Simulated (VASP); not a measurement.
# Ta7Mo8N8 (a cell with a defect) in VASP: single point with PBE

Aim: the single point of Ta7Mo8N8 (a cell with a defect) with PBE.

Program: VASP 6.6.1. These are calculated values, not measurements. Logs are shortened: lines on timing, memory, paths and dates and some standing lists are left out, and cuts for length are marked.

## 1. The cell of the first run

The cell holds a defect, 23 atoms: a = 6.233 Å, b = 6.233 Å, c = 7.889 Å, α = 90.00°, β = 90.00°, γ = 90.00°.

## 2. Single point, PBE

The input, INCAR:

```
ALGO     = Normal         # electronic algorithm
EDIFF    = 1E-6           # SCF threshold, eV
ENCUT    = 520            # plane-wave cutoff, eV
GGA      = PE             # functional
GGA_COMPAT= F            
ISIF     = 2              # what is computed and relaxed
ISMEAR   = -1             # smearing method
LASPH    = T              # aspherical terms in the spheres
LCHARG   = T              # write CHGCAR
LELF     = T              # ELF
LREAL    = F              # projectors in reciprocal space
LVHAR    = T            
LWAVE    = F              # write WAVECAR
NBANDS   = 132            # bands
NELM     = 120            # most SCF steps
PREC     = Accurate       # precision mode
SIGMA    = 0.1            # smearing width, eV
```

The input, KPOINTS:

```
k-points
0
Gamma
  2 2 2
```

The input, POSCAR:

```
Ta7Mo8N8
1.0
    6.2325040000      0.0000000000      0.0000000000
    0.0000000000      6.2325040000      0.0000000000
    0.0000000000      0.0000000000      7.8892450000
Mo Ta N
8 7 8
Direct
    0.0064975490      0.2534889669      0.9047164843
    0.2453453700     -0.0022013624      0.0846031528
    0.0033020436      0.7557562739      0.9059235706
    0.2494462900      0.4951967941      0.0933302236
    0.5045131138      0.2569676650      0.9161161810
    0.7427419220      0.0019013225      0.0933308574
    0.5010348970      0.7589512979      0.9047154702
    0.7486032901      0.5010557554      0.0905636724
   -0.0249931649      0.2489670283      0.3336006170
   -0.0150292723      0.7374268833      0.3389646284
    0.2507279578      0.5267168701      0.6657502714
    0.4182766670      0.1707138896      0.4424262398
    0.7742656884      0.0031828299      0.6657526798
    0.4965132794      0.7274564124      0.3335984622
    0.7634108217      0.5158672983      0.6642562121
    0.0148490879      0.2618032816      0.6248769052
    0.2142721449     -0.0332742667      0.3499658079
    0.0052713965      0.7577243432      0.6215290563
    0.2491478545      0.4769269302      0.3759807181
    0.5259358037      0.2783893921      0.6621174777
    0.7244743044      0.0016012826      0.3759819856
    0.5093466446      0.7673076503      0.6248746236
    0.7404362677      0.4928884121      0.3768681287
```

Potentials or basis: VASP PAW PBE potentials, release 64 (Mo_sv, Ta_pv, N).

The run is started by

```sh
> cat potpaw_PBE.64/Mo_sv/POTCAR potpaw_PBE.64/Ta_pv/POTCAR potpaw_PBE.64/N/POTCAR > POTCAR
> mpirun -np 1 vasp_std > vasp.out
```

OUTCAR:

```text
EDIFF = 1E-6
   ENCUT = 520
   GGA = PE
   ISIF = 2
   ISMEAR = -1
   LASPH = T
   LREAL = F
   NELM = 120
   PREC = Accurate

 ion  position               nearest neighbor table
   1  0.006  0.253  0.905-  16 2.21   2 2.60   4 2.60   8 2.67   6 2.72  13 2.84  15 2.93  11 2.96
                             3 3.10   5 3.11   5 3.13   3 3.13   9 3.39
   2  0.245  0.998  0.085-  17 2.11   3 2.56   7 2.60   1 2.60   5 2.64   9 3.02  14 3.02  10 3.05
                             6 3.10   4 3.10   4 3.13   6 3.13  12 3.21
   3  0.003  0.756  0.906-  18 2.24   2 2.56   8 2.68   4 2.68   6 2.68  13 2.83  11 2.83  15 2.85
                             1 3.10   7 3.10   7 3.13   1 3.13  10 3.42
   4  0.249  0.495  0.093-  19 2.23   5 2.59   1 2.60   3 2.68   7 2.72  14 2.84  10 2.96   9 2.98
                             2 3.10   8 3.11   8 3.12   2 3.13  11 3.38
   5  0.505  0.257  0.916-  20 2.01   8 2.55   6 2.59   4 2.59   2 2.64  15 3.03  13 3.04  11 3.04
                             1 3.11   7 3.11   7 3.13   1 3.13
   6  0.743  0.002  0.093-  21 2.23   5 2.59   7 2.60   3 2.68   1 2.72   9 2.84  10 2.96  14 2.98
                             2 3.10   8 3.11   8 3.12   2 3.13  13 3.38
   7  0.501  0.759  0.905-  22 2.21   2 2.60   6 2.60   8 2.67   4 2.72  11 2.84  15 2.93  13 2.96
                             3 3.10   5 3.11   5 3.13   3 3.13  14 3.39
   8  0.749  0.501  0.091-  23 2.26   5 2.55   1 2.67   7 2.67   3 2.68  14 2.85   9 2.85  10 2.86
                             6 3.11   4 3.11   4 3.12   6 3.12  15 3.37
   9  0.975  0.249  0.334-  23 2.14  21 2.22  19 2.25  17 2.31  16 2.31   6 2.84   8 2.85  12 2.93
                             4 2.98   2 3.02  10 3.05  10 3.19  13 3.28  15 3.36   1 3.39  11 3.58
  10  0.985  0.737  0.339-  17 2.02  23 2.18  18 2.24  21 2.33  19 2.33   8 2.86   6 2.96   4 2.96
                            14 3.05   9 3.05   2 3.05   9 3.19  14 3.19  15 3.22  13 3.33  11 3.33
  11  0.251  0.527  0.666-  18 2.13  22 2.22  16 2.23  19 2.31  20 2.31   3 2.83   7 2.84   1 2.96
                            12 3.02  15 3.04   5 3.04  15 3.20  14 3.28  10 3.33   4 3.38   9 3.58
  12  0.418  0.171  0.442-  17 1.94  20 1.98  21 2.24  19 2.24  14 2.93   9 2.93  13 3.02  11 3.02
                             2 3.21  15 3.51
  13  0.774  0.003  0.666-  18 2.13  16 2.22  22 2.23  21 2.31  20 2.31   3 2.83   1 2.84   7 2.96
                            12 3.02  15 3.04   5 3.04  15 3.20   9 3.28  10 3.33   6 3.38  14 3.58
  14  0.497  0.727  0.334-  23 2.14  19 2.22  21 2.25  17 2.31  22 2.31   4 2.84   8 2.85  12 2.93
                             6 2.98   2 3.02  10 3.05  10 3.19  11 3.28  15 3.36   7 3.39  13 3.58
  15  0.763  0.516  0.664-  20 2.09  18 2.16  16 2.25  22 2.25  23 2.28   3 2.85   7 2.93   1 2.93
                             5 3.03  13 3.04  11 3.04  11 3.20  13 3.20  10 3.22  14 3.36   9 3.36
  16  0.015  0.262  0.625-   1 2.21  13 2.22  11 2.23  15 2.25   9 2.31
  17  0.214  0.967  0.350-  12 1.94  10 2.02   2 2.11   9 2.31  14 2.31
  18  0.005  0.758  0.622-  11 2.13  13 2.13  15 2.16  10 2.24   3 2.24
  19  0.249  0.477  0.376-  14 2.22   4 2.23  12 2.24   9 2.25  11 2.31  10 2.33
  20  0.526  0.278  0.662-  12 1.98   5 2.01  15 2.09  11 2.31  13 2.31
  21  0.724  0.002  0.376-   9 2.22   6 2.23  12 2.24  14 2.25  13 2.31  10 2.33
  22  0.509  0.767  0.625-   7 2.21  11 2.22  13 2.23  15 2.25  14 2.31
  23  0.740  0.493  0.377-  14 2.14   9 2.14  10 2.18   8 2.26  15 2.28

  LATTYP: Found a simple tetragonal cell.
 ALAT       =     6.2325040000
 C/A-ratio  =     1.2658226934

  Lattice vectors:

 A1 = (   6.2325040000,   0.0000000000,   0.0000000000)
 A2 = (   0.0000000000,   6.2325040000,   0.0000000000)
 A3 = (   0.0000000000,   0.0000000000,   7.8892450000)

Analysis of symmetry for initial positions (statically):
=====================================================================
 Subroutine PRICEL returns:
 Original cell was already a primitive cell.

 Routine SETGRP: Setting up the symmetry group for a
 simple tetragonal supercell.

 Subroutine GETGRP returns: Found  1 space group operations
 (whereof  1 operations were pure point group operations)
 out of a pool of 16 trial point group operations.

The static configuration has the point symmetry C_1 .

Analysis of symmetry for dynamics (positions and initial velocities):
=====================================================================
 Subroutine PRICEL returns:
 Original cell was already a primitive cell.

 Routine SETGRP: Setting up the symmetry group for a
 simple tetragonal supercell.

 Subroutine GETGRP returns: Found  1 space group operations
 (whereof  1 operations were pure point group operations)
 out of a pool of 16 trial point group operations.

The dynamic configuration has the point symmetry C_1 .

 Subroutine INISYM returns: Found  1 space group operations
 (whereof  1 operations are pure point group operations),
 and found     1 'primitive' translations

[... 78 lines left out ...]
     0.000000000  0.000000000  0.063377421     0.000000000  0.000000000  0.500000000

  Length of vectors
     0.080224577  0.080224577  0.063377421

  Shift w.r.t. Gamma in fractional coordinates (k-lattice)
     0.000000000  0.000000000  0.000000000

 Subroutine IBZKPT returns following result:
 ===========================================

 Found      8 irreducible k-points:

 Following reciprocal coordinates:
            Coordinates               Weight
  0.000000  0.000000  0.000000      1.000000
  0.500000  0.000000  0.000000      1.000000
  0.000000  0.500000  0.000000      1.000000
  0.500000  0.500000  0.000000      1.000000
  0.000000  0.000000  0.500000      1.000000
  0.500000  0.000000  0.500000      1.000000
  0.000000  0.500000  0.500000      1.000000
  0.500000  0.500000  0.500000      1.000000
   k-points           NKPTS =      8   k-points in BZ     NKDIM =      8   number of bands    NBANDS=    132
   number of dos      NEDOS =    301   number of ions     NIONS =     23
   total plane-waves  NPLWV = 138240
   dimension x,y,z NGX =    48 NGY =   48 NGZ =   60
   dimension x,y,z NGXF=    96 NGYF=   96 NGZF=  120
   ions per type =               8   7   8
   NGX,Y,Z   is equivalent  to a cutoff of  12.80, 12.80, 12.64 a.u.
   NGXF,Y,Z  is equivalent  to a cutoff of  25.61, 25.61, 25.29 a.u.
 SYSTEM =  unknown system
   PREC   = accura    normal or accurate (medium, high low for compatibility)
   ISTART =      0    job   : 0-new  1-cont  2-samecut
   ICHARG =      2    charge: 1-file 2-atom 10-const
   ISPIN  =      1    spin polarized calculation?
   LNONCOLLINEAR =      F non collinear calculations
   LSORBIT =      F    spin-orbit coupling
   LASPH  =      T    aspherical Exc in radial PAW
   ENCUT  =  520.0 eV  38.22 Ry    6.18 a.u.  11.59 11.59 14.67*2*pi/ulx,y,z
   NELM   =    120;   NELMIN=  2; NELMDL= -5     # of ELM steps
   EDIFF  = 0.1E-05   stopping-criterion for ELM
   LREAL  =      F    real-space projection
   EDIFFG = 0.1E-04   stopping-criterion for IOM
   NSW    =      0    number of steps for IOM
   IBRION =     -1    ionic relax: 0-MD 1-quasi-New 2-CG
   NFREE  =      0    steps in history (QN), initial steepest desc. (CG)
   ISIF   =      2    stress and relaxation
   ISYM   =      2    0-nonsym 1-usesym 2-fastsym
   POTIM  = 0.5000    time-step for ionic-motion
   TEBEG  =    0.0;   TEEND  =   0.0 temperature during run
   PSTRESS=    0.0 pullay stress
   NELECT =     229.0000    total number of electrons
   NUPDOWN=      -1.0000    fix difference up-down
   EMIN   =  10.00;   EMAX   =-10.00  energy-range for DOS
   EFERMI =   0.00;   METHOD = LEGACY
   ISMEAR =    -1;   SIGMA  =   0.10  broadening in eV -4-tet -1-fermi 0-gaus
   EFERMI_NEDOS =   21; number of points for ismear=-14 and -15
   IALGO  =     38    algorithm
   IMIX   =      4    mixing-type and parameters
     AMIX     =   0.40;   BMIX     =  1.00
     AMIX_MAG =   1.60;   BMIX_MAG =  1.00
  volume/ion in A,a.u.               =      13.32        89.91
  Fermi-wavevector in a.u.,A,eV,Ry     =   1.485593  2.807363 30.027869  2.206986
  Thomas-Fermi vector in A             =   2.598985
   LORBIT       =      0    0 simple, 1 ext, 2 COOP (PROOUT), +10 PAW based schemes
   GGA     = PE    functional components
   LHFCALC =     F    Hartree Fock is set to
   AEXX    =    0.0000 exact exchange contribution
   IVDW    =     0    specifies the selected vdW correction
   LEPSILON=     F    determine dielectric tensor
   LRPA    =     F    only Hartree local field effects (RPA)
 non-spin polarized calculation
  energy-cutoff  :      520.00
  volume of cell :      306.45
 maximum number of plane-waves:      8272
 NGX is ok and might be reduce to    48
   NGX = 23   NGY = 23   NGZ = 29

 number of electron     228.9999998 magnetization

 Free energy of the ion-electron system (eV)
  ---------------------------------------------------
  ext. energy  EPLUGINS =         0.00000000
  ---------------------------------------------------
  free energy    TOTEN  =      -249.39166064 eV

  energy without entropy =     -249.12161673  energy(sigma->0) =     -249.25663869

 E-fermi :   9.1374     XC(G=0): -12.7930

 val. band max:        9.0360775551   @ k =   0.5000   0.0000   0.5000
 cond. band min:       9.1528398745   @ k =   0.5000   0.0000   0.5000
 fundamental gap:      0.1167623195
 Fermi energy:         9.1373638875

 k-point     1 :       0.0000    0.0000    0.0000
  band No.  band energies     occupation
      1     -51.7985      2.00000
      2     -51.6591      2.00000
      3     -51.6196      2.00000
      4     -51.6193      2.00000
      5     -51.5762      2.00000
      6     -51.5376      2.00000
[... 1021 lines left out ...]
    125      10.7827      0.00000
    126      10.7922      0.00000
 [bands above 126 left out]

------------------------ aborting loop because EDIFF is reached ----------------------------------------

  FORCE on cell =-STRESS in cart. coord.  units (eV):
  Direction    XX          YY          ZZ          XY          YZ          ZX
  --------------------------------------------------------------------------------------
  -------------------------------------------------------------------------------------
  Total       -5.0921780     -5.0935688    -12.7886544      8.6686103      3.2029727      3.2014462
  in kB      -26.6227912    -26.6300622    -66.8613062     45.3210001     16.7456976     16.7377171
  external PRESSURE =     -40.0380532 kB  Pullay stress =       0.0000000 kB

 VOLUME and BASIS-vectors are now :
 -----------------------------------------------------------------------------
  energy-cutoff  :      520.00
  volume of cell :      306.45
      direct lattice vectors                 reciprocal lattice vectors
     6.232504000  0.000000000  0.000000000     0.160449155  0.000000000  0.000000000
     0.000000000  6.232504000  0.000000000     0.000000000  0.160449155  0.000000000
     0.000000000  0.000000000  7.889245000     0.000000000  0.000000000  0.126754842

 POSITION                                       TOTAL-FORCE (eV/Angst)
 -----------------------------------------------------------------------------------
      0.04050      1.57987      7.13753        -0.098732     -0.031935      0.018427
      1.52912      6.21878      0.66746        -0.024156     -0.023925      0.276188
      0.02058      4.71025      7.14705         0.019032      0.018904     -0.040764
      1.55468      3.08632      0.73630        -0.033305     -0.009784      0.107086
      3.14438      1.60155      7.22747        -0.060046     -0.060106     -0.016612
      4.62914      0.01185      0.73631        -0.009443     -0.033162      0.107148
[... 15 lines left out ...]
      3.17450      4.78225      4.92979         0.216124     -0.452670      0.170370
      4.61477      3.07193      2.97321        -0.082509     -0.082498      0.050975
 -----------------------------------------------------------------------------------
    total drift:                                0.000147     -0.000022     -0.000266

  FREE ENERGIE OF THE ION-ELECTRON SYSTEM (eV)
  ---------------------------------------------------
  free  energy   TOTEN  =      -249.3916606424 eV

  energy  without entropy=     -249.1216167327  energy(sigma->0) =     -249.25663869
```

Run time: 11 min. Hardware: 1 thread of Oxide Virtual Turin-like, shared host; peak memory 0.47 GiB.

What came out:

| Property | Result |
| --- | --- |
| Free energy | -249.3917 eV |
| Pressure | -4.0 GPa |
| Largest force | 3.779 eV/Å |
| Band gap on the k mesh | zero (an odd number of electrons rules out a gap without spin polarisation) |

Forces on the atoms (eV/Å):
```
Mo  -0.099 -0.032  0.018
Mo  -0.024 -0.024  0.276
Mo   0.019  0.019 -0.041
Mo  -0.033 -0.010  0.107
Mo  -0.060 -0.060 -0.017
Mo  -0.009 -0.033  0.107
Mo  -0.032 -0.099  0.018
Mo  -0.033 -0.033  0.071
Ta   0.094 -0.136  0.074
Ta   0.081  0.081  0.290
Ta  -0.063 -0.226  0.124
Ta   1.743  1.743 -2.865
Ta  -0.226 -0.063  0.124
Ta  -0.136  0.094  0.074
Ta  -0.231 -0.231  0.122
N   -0.453  0.216  0.171
N    0.127  0.127  0.836
N   -0.184 -0.184  0.072
N    0.057 -0.038  0.093
N   -0.633 -0.633  0.031
N   -0.038  0.057  0.093
N    0.216 -0.453  0.170
N   -0.083 -0.082  0.051
```

Caveat: the k points lie up to 0.50 Å⁻¹ apart, too coarse for converged energies and pressures of a metal; spin-orbit coupling is left out, which moves the levels of the heavy elements.

The gap in the log of VASP goes by the Fermi energy; the results here count the filled bands.